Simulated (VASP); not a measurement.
# Be5Au (F-43m) in VASP: further runs

Runs on Be5Au. Level: r2SCAN. Tasks: single point, relaxation of cell and atoms.

Program: VASP 6.6.1. These are calculated values, not measurements. Logs are shortened: lines on timing, memory, paths and dates and some standing lists are left out, and cuts for length are marked.

## Step 1: The cell of the first run

Symmetry: F-43m, No. 216, cubic system. The conventional cell has a = 6.294 Å, b = 6.294 Å, c = 6.294 Å, α = 90.00°, β = 90.00°, γ = 90.00°. Be (site symmetry 3m) has 9 Be at 2.22 to 2.61 Å and 3 Au at 2.61 Å within 2.9 Å. Within 3.4 Å of Be (site symmetry -43m) lie 12 Be at 2.61 Å and 4 Au at 2.73 Å. Within 3.4 Å of Au (site symmetry -43m) lie 16 Be at 2.61 to 2.73 Å.

## Step 2: Single point, r2SCAN (10.39 Å³/atom)

Input file POSCAR:

```
Be5Au
1.0
    0.0000000000      3.1471880655      3.1471880655
    3.1471880655      0.0000000000      3.1471880655
    3.1471880655      3.1471880655      0.0000000000
Be Au
5 1
Direct
    0.6248541411      0.6248541411      0.6248541411
    0.1254375767      0.6248541411      0.6248541411
    0.6248541411      0.6248541411      0.1254375767
    0.6248541411      0.1254375767      0.6248541411
    0.2500000000      0.2500000000      0.2500000000
    0.0000000000      0.0000000000      0.0000000000
```

Input file INCAR.step1:

```
ALGO     = Normal         # electronic algorithm
EDIFF    = 1E-4           # SCF threshold, eV
ENCUT    = 520            # plane-wave cutoff, eV
GGA      = PE             # functional
ISMEAR   = 0              # smearing method
LASPH    = True           # aspherical terms in the spheres
LCHARG   = False          # write CHGCAR
LREAL    = False          # projectors in reciprocal space
LWAVE    = True           # write WAVECAR
NBANDS   = 20             # bands
NELM     = 60             # most SCF steps
PREC     = Accurate       # precision mode
SIGMA    = 0.1            # smearing width, eV
```

Input file INCAR.step2:

```
ALGO     = Normal         # electronic algorithm
EDIFF    = 1E-6           # SCF threshold, eV
ENCUT    = 520            # plane-wave cutoff, eV
ISIF     = 2              # what is computed and relaxed
ISMEAR   = 0              # smearing method
ISTART   = 1            
LASPH    = True           # aspherical terms in the spheres
LCHARG   = False          # write CHGCAR
LMIXTAU  = True         
LREAL    = False          # projectors in reciprocal space
LWAVE    = False          # write WAVECAR
METAGGA  = R2SCAN         # meta-GGA
NBANDS   = 20             # bands
NELM     = 60             # most SCF steps
PREC     = Accurate       # precision mode
SIGMA    = 0.1            # smearing width, eV
```

Input file KPOINTS:

```
k-points
0
Gamma
  10 10 10
```

Potentials or basis: VASP PAW PBE potentials, release 64 (Be, Au).

On the command line:

```sh
$ cat potpaw_PBE.64/Be/POTCAR potpaw_PBE.64/Au/POTCAR > POTCAR
$ cp INCAR.step1 INCAR
$ mpirun -np 1 vasp_std > vasp.out
$ cp INCAR.step2 INCAR
$ mpirun -np 1 vasp_std > vasp.out
```

OUTCAR:

```text
EDIFF = 1E-6
   ENCUT = 520
   ISIF = 2
   ISMEAR = 0
   ISTART = 1
   LASPH = True
   LREAL = False
   METAGGA = R2SCAN
   NELM = 60
   PREC = Accurate

 ion  position               nearest neighbor table
   1  0.625  0.625  0.625-   2 2.22   3 2.22   4 2.22   2 2.23   4 2.23   3 2.23   6 2.61   6 2.61
                             6 2.61
   2  0.125  0.625  0.625-   1 2.22   3 2.22   4 2.22   4 2.23   3 2.23   1 2.23   6 2.61   6 2.61
                             6 2.61
   3  0.625  0.625  0.125-   1 2.22   2 2.22   4 2.22   4 2.23   2 2.23   1 2.23   6 2.61   6 2.61
                             6 2.61
   4  0.625  0.125  0.625-   1 2.22   2 2.22   3 2.22   2 2.23   3 2.23   1 2.23   6 2.61   6 2.61
                             6 2.61
   5  0.250  0.250  0.250-   6 2.73   6 2.73   6 2.73   6 2.73
   6  0.000  0.000  0.000-   2 2.61   4 2.61   3 2.61   1 2.61   1 2.61   1 2.61   4 2.61   2 2.61
                             4 2.61   3 2.61   2 2.61   3 2.61   5 2.73   5 2.73   5 2.73   5 2.73

  LATTYP: Found a face centered cubic cell.
 ALAT       =     6.2943761310

  Lattice vectors:

 A1 = (   0.0000000000,   3.1471880655,   3.1471880655)
 A2 = (   3.1471880655,   0.0000000000,   3.1471880655)
 A3 = (   3.1471880655,   3.1471880655,   0.0000000000)

Analysis of symmetry for initial positions (statically):
=====================================================================
 Subroutine PRICEL returns:
 Original cell was already a primitive cell.

 Routine SETGRP: Setting up the symmetry group for a
 face centered cubic supercell.

 Subroutine GETGRP returns: Found 24 space group operations
 (whereof 24 operations were pure point group operations)
 out of a pool of 48 trial point group operations.

The static configuration has the point symmetry T_d .

Analysis of symmetry for dynamics (positions and initial velocities):
=====================================================================
 Subroutine PRICEL returns:
 Original cell was already a primitive cell.

 Routine SETGRP: Setting up the symmetry group for a
 face centered cubic supercell.

 Subroutine GETGRP returns: Found 24 space group operations
 (whereof 24 operations were pure point group operations)
 out of a pool of 48 trial point group operations.

The dynamic configuration has the point symmetry T_d .

 Subroutine INISYM returns: Found 24 space group operations
 (whereof 24 operations are pure point group operations),
 and found     1 'primitive' translations

----------------------------------------------------------------------------------------

                                     Primitive cell

  volume of cell :      62.3445

  direct lattice vectors                    reciprocal lattice vectors
     0.000000000  3.147188065  3.147188065    -0.158871980  0.158871980  0.158871980
     3.147188065  0.000000000  3.147188065     0.158871980 -0.158871980  0.158871980
     3.147188065  3.147188065  0.000000000     0.158871980  0.158871980 -0.158871980

  length of vectors
     4.450796046  4.450796046  4.450796046     0.275174342  0.275174342  0.275174342

  position of ions in fractional coordinates (direct lattice)
     0.624854141  0.624854141  0.624854141
     0.125437577  0.624854141  0.624854141
     0.624854141  0.624854141  0.125437577
     0.624854141  0.125437577  0.624854141
     0.250000000  0.250000000  0.250000000
     0.000000000  0.000000000  0.000000000

  ion indices of the primitive-cell ions
   primitive index   ion index
                 1           1
                 2           2
                 3           3
                 4           4
                 5           5
                 6           6

----------------------------------------------------------------------------------------

 KPOINTS: k-points

Automatic generation of k-mesh.
 Grid dimensions read from file:
 generate k-points for:   10   10   10

 Generating k-lattice:

  Cartesian coordinates                     Fractional coordinates (reciprocal lattice)
    -0.015887198  0.015887198  0.015887198     0.100000000  0.000000000  0.000000000
     0.015887198 -0.015887198  0.015887198     0.000000000  0.100000000  0.000000000
     0.015887198  0.015887198 -0.015887198     0.000000000  0.000000000  0.100000000

  Length of vectors
     0.027517434  0.027517434  0.027517434

  Shift w.r.t. Gamma in fractional coordinates (k-lattice)
     0.000000000  0.000000000  0.000000000

 Subroutine IBZKPT returns following result:
 ===========================================

 Found     47 irreducible k-points:

 Following reciprocal coordinates:
            Coordinates               Weight
  0.000000  0.000000  0.000000      1.000000
  0.100000  0.000000  0.000000      8.000000
  0.200000  0.000000  0.000000      8.000000
  0.300000  0.000000  0.000000      8.000000
  0.400000  0.000000  0.000000      8.000000
  0.500000  0.000000  0.000000      4.000000
[... 16 lines left out ...]
  0.300000  0.300000  0.000000      6.000000
  0.400000  0.300000  0.000000     24.000000
 [... further k-points ...]
   k-points           NKPTS =     47   k-points in BZ     NKDIM =     47   number of bands    NBANDS=     20
   number of dos      NEDOS =    301   number of ions     NIONS =      6
   total plane-waves  NPLWV =  46656
   dimension x,y,z NGX =    36 NGY =   36 NGZ =   36
   dimension x,y,z NGXF=    72 NGYF=   72 NGZF=   72
   ions per type =               5   1
   NGX,Y,Z   is equivalent  to a cutoff of  13.45, 13.45, 13.45 a.u.
   NGXF,Y,Z  is equivalent  to a cutoff of  26.89, 26.89, 26.89 a.u.
 SYSTEM =  unknown system
   PREC   = accura    normal or accurate (medium, high low for compatibility)
   ISTART =      1    job   : 0-new  1-cont  2-samecut
   ICHARG =      0    charge: 1-file 2-atom 10-const
   ISPIN  =      1    spin polarized calculation?
   LNONCOLLINEAR =      F non collinear calculations
   LSORBIT =      F    spin-orbit coupling
   LASPH  =      T    aspherical Exc in radial PAW
   ENCUT  =  520.0 eV  38.22 Ry    6.18 a.u.   8.28  8.28  8.28*2*pi/ulx,y,z
   NELM   =     60;   NELMIN=  2; NELMDL=  0     # of ELM steps
   EDIFF  = 0.1E-05   stopping-criterion for ELM
   LREAL  =      F    real-space projection
   EDIFFG = 0.1E-04   stopping-criterion for IOM
   NSW    =      0    number of steps for IOM
   IBRION =     -1    ionic relax: 0-MD 1-quasi-New 2-CG
   NFREE  =      0    steps in history (QN), initial steepest desc. (CG)
   ISIF   =      2    stress and relaxation
   ISYM   =      2    0-nonsym 1-usesym 2-fastsym
   POTIM  = 0.5000    time-step for ionic-motion
   TEBEG  =    0.0;   TEEND  =   0.0 temperature during run
   PSTRESS=    0.0 pullay stress
   NELECT =      21.0000    total number of electrons
   NUPDOWN=      -1.0000    fix difference up-down
   EMIN   =  10.00;   EMAX   =-10.00  energy-range for DOS
   EFERMI =   0.00;   METHOD = LEGACY
   ISMEAR =     0;   SIGMA  =   0.10  broadening in eV -4-tet -1-fermi 0-gaus
   EFERMI_NEDOS =   21; number of points for ismear=-14 and -15
   IALGO  =     38    algorithm
   IMIX   =      4    mixing-type and parameters
     AMIX     =   0.40;   BMIX     =  1.00
     AMIX_MAG =   1.60;   BMIX_MAG =  1.00
  volume/ion in A,a.u.               =      10.39        70.12
  Fermi-wavevector in a.u.,A,eV,Ry     =   1.139065  2.152521 17.653143  1.297469
  Thomas-Fermi vector in A             =   2.275769
   LORBIT       =      0    0 simple, 1 ext, 2 COOP (PROOUT), +10 PAW based schemes
   METAGGA = R2SCAN    functional components
   LHFCALC =     F    Hartree Fock is set to
   AEXX    =    0.0000 exact exchange contribution
   IVDW    =     0    specifies the selected vdW correction
   LEPSILON=     F    determine dielectric tensor
   LRPA    =     F    only Hartree local field effects (RPA)
 non-spin polarized calculation
 Gauss-broadening in eV      SIGMA  =   0.10
  energy-cutoff  :      520.00
  volume of cell :       62.34
 maximum number of plane-waves:      1701
 NGX is ok and might be reduce to    36
   NGX = 17   NGY = 17   NGZ = 17

 number of electron      21.0000000 magnetization

 Free energy of the ion-electron system (eV)
  ---------------------------------------------------
  ext. energy  EPLUGINS =         0.00000000
  ---------------------------------------------------
  free energy    TOTEN  =       -72.63538667 eV

  energy without entropy =      -72.62976783  energy(sigma->0) =      -72.63257725

 E-fermi :   7.6432     XC(G=0): -11.6976

 val. band max:        7.6097092133   @ k =   0.2000   0.1000   0.0000
 cond. band min:       7.7209484309   @ k =  -0.2000   0.3000   0.1000
 fundamental gap:      0.1112392176
 Fermi energy:         7.6432389426

 k-point     1 :       0.0000    0.0000    0.0000
  band No.  band energies     occupation
      1      -4.2588      2.00000
      2       0.3997      2.00000
      3       0.3997      2.00000
      4       0.3997      2.00000
      5       0.8466      2.00000
      6       0.8466      2.00000
[... 12 lines left out ...]
     19      12.1445      0.00000
     20      13.3665      0.00000

 k-point     2 :       0.1000    0.0000    0.0000
  band No.  band energies     occupation
      1      -4.1501      2.00000
      2       0.3342      2.00000
      3       0.4266      2.00000
      4       0.4266      2.00000
      5       0.8494      2.00000
      6       0.8494      2.00000
[... 12 lines left out ...]
     19      12.8906      0.00000
     20      14.1201      0.00000

 k-point     3 :       0.2000    0.0000    0.0000
  band No.  band energies     occupation
      1      -3.8283      2.00000
      2       0.1415      2.00000
      3       0.4717      2.00000
      4       0.4717      2.00000
      5       0.8927      2.00000
      6       0.8927      2.00000
[... 12 lines left out ...]
     19      14.1618      0.00000
     20      15.5831      0.00000

 k-point     4 :       0.3000    0.0000    0.0000
  band No.  band energies     occupation
      1      -3.3099      2.00000
      2      -0.1989      2.00000
      3       0.4745      2.00000
      4       0.4745      2.00000
      5       1.0251      2.00000
      6       1.0251      2.00000
[... 12 lines left out ...]
     19      15.4499      0.00000
     20      16.6245      0.00000

 k-point     5 :       0.4000    0.0000    0.0000
  band No.  band energies     occupation
      1      -2.6469      2.00000
      2      -0.7461      2.00000
      3       0.4507      2.00000
      4       0.4507      2.00000
      5       1.1866      2.00000
      6       1.1866      2.00000
[... 12 lines left out ...]
     19      15.5439      0.00000
     20      16.8087      0.00000
[... 353 lines left out ...]
      6       1.2954      2.00000
[... 12 lines left out ...]
     19      16.2052      0.00000
     20      16.5328      0.00000

 k-point    22 :      -0.2000    0.2000    0.0000
  band No.  band energies     occupation
      1      -3.1311      2.00000
      2      -0.0624      2.00000
      3       0.2044      2.00000
      4       0.5695      2.00000
      5       0.8789      2.00000
      6       1.2023      2.00000
[... 12 lines left out ...]
     19      15.7930      0.00000
     20      16.3390      0.00000

 k-point    23 :       0.3000    0.3000    0.0000
  band No.  band energies     occupation
      1      -2.9946      2.00000
      2      -0.1159      2.00000
      3       0.2039      2.00000
      4       0.8818      2.00000
      5       0.8818      2.00000
      6       1.0902      2.00000
[... 12 lines left out ...]
     19      14.9773      0.00000
     20      16.3048      0.00000

 k-point    24 :       0.4000    0.3000    0.0000
  band No.  band energies     occupation
      1      -2.5062      2.00000
      2      -0.2307      2.00000
      3       0.0225      2.00000
      4       0.9312      2.00000
      5       1.0898      2.00000
      6       1.2209      2.00000
[... 12 lines left out ...]
     19      15.5418      0.00000
     20      15.9381      0.00000

 [... further k-points ...]

------------------------ aborting loop because EDIFF is reached ----------------------------------------

  FORCE on cell =-STRESS in cart. coord.  units (eV):
  Direction    XX          YY          ZZ          XY          YZ          ZX
  --------------------------------------------------------------------------------------
  -------------------------------------------------------------------------------------
  Total       -4.4347090     -4.4347090     -4.4347090      0.0000000      0.0000000      0.0000000
  in kB     -113.9666079   -113.9666079   -113.9666079      0.0000000      0.0000000      0.0000000
  external PRESSURE =    -113.9666079 kB  Pullay stress =       0.0000000 kB

 VOLUME and BASIS-vectors are now :
 -----------------------------------------------------------------------------
  energy-cutoff  :      520.00
  volume of cell :       62.34
      direct lattice vectors                 reciprocal lattice vectors
     0.000000000  3.147188065  3.147188065    -0.158871980  0.158871980  0.158871980
     3.147188065  0.000000000  3.147188065     0.158871980 -0.158871980  0.158871980
     3.147188065  3.147188065  0.000000000     0.158871980  0.158871980 -0.158871980

 POSITION                                       TOTAL-FORCE (eV/Angst)
 -----------------------------------------------------------------------------------
      3.93307      3.93307      3.93307         0.001873      0.001873      0.001873
      3.93307      2.36131      2.36131         0.001873     -0.001873     -0.001873
      2.36131      2.36131      3.93307        -0.001873     -0.001873      0.001873
      2.36131      3.93307      2.36131        -0.001873      0.001873     -0.001873
      1.57359      1.57359      1.57359         0.000000      0.000000      0.000000
      0.00000      0.00000      0.00000         0.000000      0.000000      0.000000
 -----------------------------------------------------------------------------------
    total drift:                               -0.000000     -0.000000      0.000000

  FREE ENERGIE OF THE ION-ELECTRON SYSTEM (eV)
  ---------------------------------------------------
  free  energy   TOTEN  =       -72.6353866654 eV

  energy  without entropy=      -72.6297678305  energy(sigma->0) =      -72.63257725
```

It took 3.3 min on 1 thread of Intel Xeon 8259CL, shared host; peak memory 0.24 GiB.

What came out:

* Free energy: -72.6354 eV
* Pressure: -11.4 GPa
* Largest force: 0.003 eV/Å
* Band gap on the k mesh: zero (an odd number of electrons rules out a gap without spin polarisation)

Forces in eV/Å, atoms in the order of the input:
```
Be   0.002  0.002  0.002
Be   0.002 -0.002 -0.002
Be  -0.002 -0.002  0.002
Be  -0.002  0.002 -0.002
Be   0.000  0.000  0.000
Au   0.000  0.000  0.000
```

Levels at points of the mesh, in eV from the Fermi level:
```tsv
k point	band 6	band 7	band 8	band 9	band 10	band 11	band 12	band 13	band 14	band 15
(0.00, 0.00, 0.00)	-6.80	-4.24	-1.39	-1.39	-1.39	1.23	1.72	1.72	1.72	3.58
(0.50, 0.00, 0.00)	-6.38	-6.32	-3.78	-2.55	-2.55	0.63	0.63	1.48	4.24	5.36
(0.50, 0.50, 0.00)	-6.25	-6.25	-4.83	-4.83	-3.63	-1.80	4.54	5.25	5.25	5.83
```

Caveat: the cell stands under tension; the PAW data sets were made with another functional, which shifts forces and pressure a little; spin-orbit coupling is left out, which moves the levels of the heavy elements.

[end of part 1 of 2]

The gap in the log of VASP goes by the Fermi energy; the results here count the filled bands.